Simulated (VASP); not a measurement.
# BW2 (I4/mcm) in VASP: further runs, part 2 of 2

VASP 6.6.1. Earlier steps stand in the parts before.

**5. Single point, PBEsol**

This run uses another cell than the first one, of 12.07 Å³/atom.

INCAR

```
  PREC = Accurate
  ENCUT = 520
  EDIFF = 1E-6
  ISMEAR = 0
  SIGMA = 0.1
  LREAL = False
  LASPH = True
  NELM = 60
  ALGO = Fast
  ISIF = 2
  LWAVE = False
  LCHARG = False
  GGA = PS
  NBANDS = 40
```

KPOINTS

```
regular mesh
0
Gamma
  10 10 10
```

POSCAR

```
BW2
1.0
   -2.7629496006      2.7629496006      2.3707163217
    2.7629496006     -2.7629496006      2.3707163217
    2.7629496006      2.7629496006     -2.3707163217
B W
2 4
Direct
    0.2500000000      0.2500000000      0.0000000000
    0.7500000000      0.7500000000      0.0000000000
    0.6699008323      0.1699008323      0.8398016646
    0.1699008323      0.3300991677      0.5000000000
    0.3300991677      0.8300991677      0.1601983354
    0.8300991677      0.6699008323      0.5000000000
```

Potentials or basis: VASP PAW PBE potentials, release 64 (B, W_sv).

Launch:

```sh
$ cat potpaw_PBE.64/B/POTCAR potpaw_PBE.64/W_sv/POTCAR > POTCAR
$ mpirun -np 1 vasp_std > vasp.out
```

OUTCAR:

```text
PREC = Accurate
   ENCUT = 520
   EDIFF = 1E-6
   ISMEAR = 0
   LREAL = False
   LASPH = True
   NELM = 60
   ISIF = 2
   GGA = PS

 ion  position               nearest neighbor table
   1  0.250  0.250  0.000-   6 2.37   5 2.37   3 2.37   4 2.37   5 2.37   4 2.37   6 2.37   3 2.37

   2  0.750  0.750  0.000-   5 2.37   4 2.37   3 2.37   5 2.37   6 2.37   6 2.37   3 2.37   4 2.37

   3  0.670  0.170  0.840-   1 2.37   2 2.37   1 2.37   2 2.37   5 2.66   5 2.68   5 2.68   4 2.90
                             6 2.90   6 2.90   4 2.90   6 3.02   4 3.02   4 3.02   6 3.02
   4  0.170  0.330  0.500-   2 2.37   1 2.37   1 2.37   2 2.37   6 2.66   6 2.68   6 2.68   5 2.90
                             5 2.90   3 2.90   3 2.90   3 3.02   3 3.02   5 3.02   5 3.02
   5  0.330  0.830  0.160-   1 2.37   2 2.37   1 2.37   2 2.37   3 2.66   3 2.68   3 2.68   4 2.90
                             6 2.90   6 2.90   4 2.90   4 3.02   6 3.02   4 3.02   6 3.02
   6  0.830  0.670  0.500-   1 2.37   2 2.37   2 2.37   1 2.37   4 2.66   4 2.68   4 2.68   3 2.90
                             5 2.90   5 2.90   3 2.90   3 3.02   3 3.02   5 3.02   5 3.02

  LATTYP: Found a body centered tetragonal cell.
 ALAT       =     5.5258992012
 C/A-ratio  =     0.8580382071

  Lattice vectors:

 A1 = (  -2.7629496006,   2.7629496006,   2.3707163217)
 A2 = (   2.7629496006,  -2.7629496006,   2.3707163217)
 A3 = (   2.7629496006,   2.7629496006,  -2.3707163217)

Analysis of symmetry for initial positions (statically):
=====================================================================
 Subroutine PRICEL returns:
 Original cell was already a primitive cell.

 Routine SETGRP: Setting up the symmetry group for a
 body centered tetragonal supercell.

 Subroutine GETGRP returns: Found 16 space group operations
 (whereof  8 operations were pure point group operations)
 out of a pool of 16 trial point group operations.

The static configuration has the point symmetry C_4h.
 The point group associated with its full space group is D_4h.

Analysis of symmetry for dynamics (positions and initial velocities):
=====================================================================
 Subroutine PRICEL returns:
 Original cell was already a primitive cell.
[... 144 lines left out ...]
   AEXX    =    0.0000 exact exchange contribution
   IVDW    =     0    specifies the selected vdW correction
   LEPSILON=     F    determine dielectric tensor
   LRPA    =     F    only Hartree local field effects (RPA)
 non-spin polarized calculation
 RMM-DIIS sequential band-by-band and
 Gauss-broadening in eV      SIGMA  =   0.10
  energy-cutoff  :      520.00
  volume of cell :       72.39
 maximum number of plane-waves:      1971
 NGX is ok and might be reduce to    36
   NGX = 17   NGY = 17   NGZ = 17

 number of electron      62.0000001 magnetization

 Free energy of the ion-electron system (eV)
  ---------------------------------------------------
  ext. energy  EPLUGINS =         0.00000000
  ---------------------------------------------------
  free energy    TOTEN  =       -71.08732393 eV

  energy without entropy =      -71.06950793  energy(sigma->0) =      -71.07841593

 E-fermi :  11.5771     XC(G=0): -13.8597

 val. band max:       11.5748426977   @ k =  -0.1000   0.1000   0.1000
 cond. band min:      11.5773856091   @ k =  -0.4000  -0.4000   0.3000
 fundamental gap:      0.0025429114
 Fermi energy:        11.5771358984

 k-point     1 :       0.0000    0.0000    0.0000
  band No.  band energies     occupation
      1     -62.5428      2.00000
      2     -62.4504      2.00000
      3     -62.3748      2.00000
      4     -62.3748      2.00000
      5     -27.1487      2.00000
      6     -27.1076      2.00000
[... 1021 lines left out ...]
     39      15.5376      0.00000
     40      16.1402      0.00000

 [... further k-points ...]

------------------------ aborting loop because EDIFF is reached ----------------------------------------

  FORCE on cell =-STRESS in cart. coord.  units (eV):
  Direction    XX          YY          ZZ          XY          YZ          ZX
  --------------------------------------------------------------------------------------
  -------------------------------------------------------------------------------------
  Total        1.2395639      1.2395639      1.2483635      0.0000000      0.0000000      0.0000000
  in kB       27.4343068     27.4343068     27.6290625      0.0000000      0.0000000      0.0000000
  external PRESSURE =      27.4992254 kB  Pullay stress =       0.0000000 kB

 VOLUME and BASIS-vectors are now :
 -----------------------------------------------------------------------------
  energy-cutoff  :      520.00
  volume of cell :       72.39
      direct lattice vectors                 reciprocal lattice vectors
    -2.762949601  2.762949601  2.370716322     0.000000000  0.180966023  0.210906719
     2.762949601 -2.762949601  2.370716322     0.180966023  0.000000000  0.210906719
     2.762949601  2.762949601 -2.370716322     0.180966023  0.180966023  0.000000000

 POSITION                                       TOTAL-FORCE (eV/Angst)
 -----------------------------------------------------------------------------------
      0.00000      0.00000      1.18536        -0.000000      0.000000      0.000000
      0.00000      0.00000      3.55607         0.000000      0.000000      0.000000
      0.93885      3.70180      0.00000        -0.002439     -0.002439      0.000000
      1.82409      0.93885      0.00000         0.002439     -0.002439      0.000000
      1.82409     -0.93885      2.37072         0.002439      0.002439     -0.000000
      0.93885      1.82409      2.37072        -0.002439      0.002439      0.000000
 -----------------------------------------------------------------------------------
    total drift:                                0.000000      0.000000     -0.000000

  FREE ENERGIE OF THE ION-ELECTRON SYSTEM (eV)
  ---------------------------------------------------
  free  energy   TOTEN  =       -71.0873239266 eV

  energy  without entropy=      -71.0695079291  energy(sigma->0) =      -71.07841593
```

OSZICAR:

```text
N       E                     dE             d eps       ncg     rms          rms(c)
DAV:   1     0.763547102390E+03    0.76355E+03   -0.35351E+04  8160   0.180E+03
DAV:   2    -0.302377650604E+02   -0.79378E+03   -0.76958E+03  8320   0.567E+02
DAV:   3    -0.751115727556E+02   -0.44874E+02   -0.42669E+02  9856   0.127E+02
DAV:   4    -0.762362665911E+02   -0.11247E+01   -0.11011E+01  9944   0.184E+01
DAV:   5    -0.762540453333E+02   -0.17779E-01   -0.17768E-01  9440   0.237E+00    0.529E+01
RMM:   6    -0.713589209817E+02    0.48951E+01   -0.13211E+01  9542   0.159E+01    0.203E+01
RMM:   7    -0.711238099249E+02    0.23511E+00   -0.42873E+00 10252   0.831E+00    0.305E+00
RMM:   8    -0.710891303775E+02    0.34680E-01   -0.43164E-01 10871   0.268E+00    0.916E-01
RMM:   9    -0.710868289671E+02    0.23014E-02   -0.71883E-02 11065   0.116E+00    0.311E-01
RMM:  10    -0.710872188215E+02   -0.38985E-03   -0.22145E-02 11060   0.544E-01    0.228E-01
RMM:  11    -0.710872734946E+02   -0.54673E-04   -0.26791E-03 10911   0.254E-01    0.360E-02
RMM:  12    -0.710873180408E+02   -0.44546E-04   -0.52067E-04 11184   0.109E-01    0.127E-02
RMM:  13    -0.710873234483E+02   -0.54075E-05   -0.74243E-05 12085   0.431E-02    0.762E-03
RMM:  14    -0.710873239266E+02   -0.47839E-06   -0.87497E-06  8964   0.175E-02
   1 F= -.71087324E+02 E0= -.71078416E+02  d E =-.178160E-01
```

Run time: 2 min. Hardware: 1 thread of Intel Xeon 6975P-C (Granite Rapids), shared host; peak memory 0.36 GiB.

What came out:

* Free energy: -71.0873 eV
* Pressure: 2.7 GPa
* Largest force: 0.003 eV/Å
* Band gap on the k mesh: zero (bands 31 and 32 overlap by 0.94 eV)

Forces in eV/Å, atoms in the order of the input:
```
B    0.000  0.000  0.000
B    0.000  0.000  0.000
W   -0.002 -0.002  0.000
W    0.002 -0.002  0.000
W    0.002  0.002  0.000
W   -0.002  0.002  0.000
```

Caveat: the PAW data sets were made with another functional, which shifts forces and pressure a little; spin-orbit coupling is left out, which moves the levels of the heavy elements.

**6. Summary**

```csv
cell,gap on the mesh (eV),pressure (GPa)
"a = 4.501 Å, angles 105.6, 105.6, 117.5°, 6 atoms",none,21.0
"a = 4.538 Å, angles 105.6, 105.6, 117.5°, 6 atoms",none,10.8
"a = 4.558 Å, angles 105.6, 105.6, 117.5°, 6 atoms",none,5.8
"a = 4.570 Å, angles 105.6, 105.6, 117.5°, 6 atoms",none,2.7
```

Alike in all rows: task single point; level PBEsol; potentials or basis VASP PAW PBE potentials, release 64 (B, W_sv); no spin polarisation; k mesh 10 × 10 × 10; cutoff (eV) 520; smearing gaussian 0.1 eV.

Caveats: the PAW data sets were made with another functional, which shifts forces and pressure a little; spin-orbit coupling is left out, which moves the levels of the heavy elements; the cell stands under pressure (at least some runs).

Absolute energies hang on the potentials; compare differences alone.
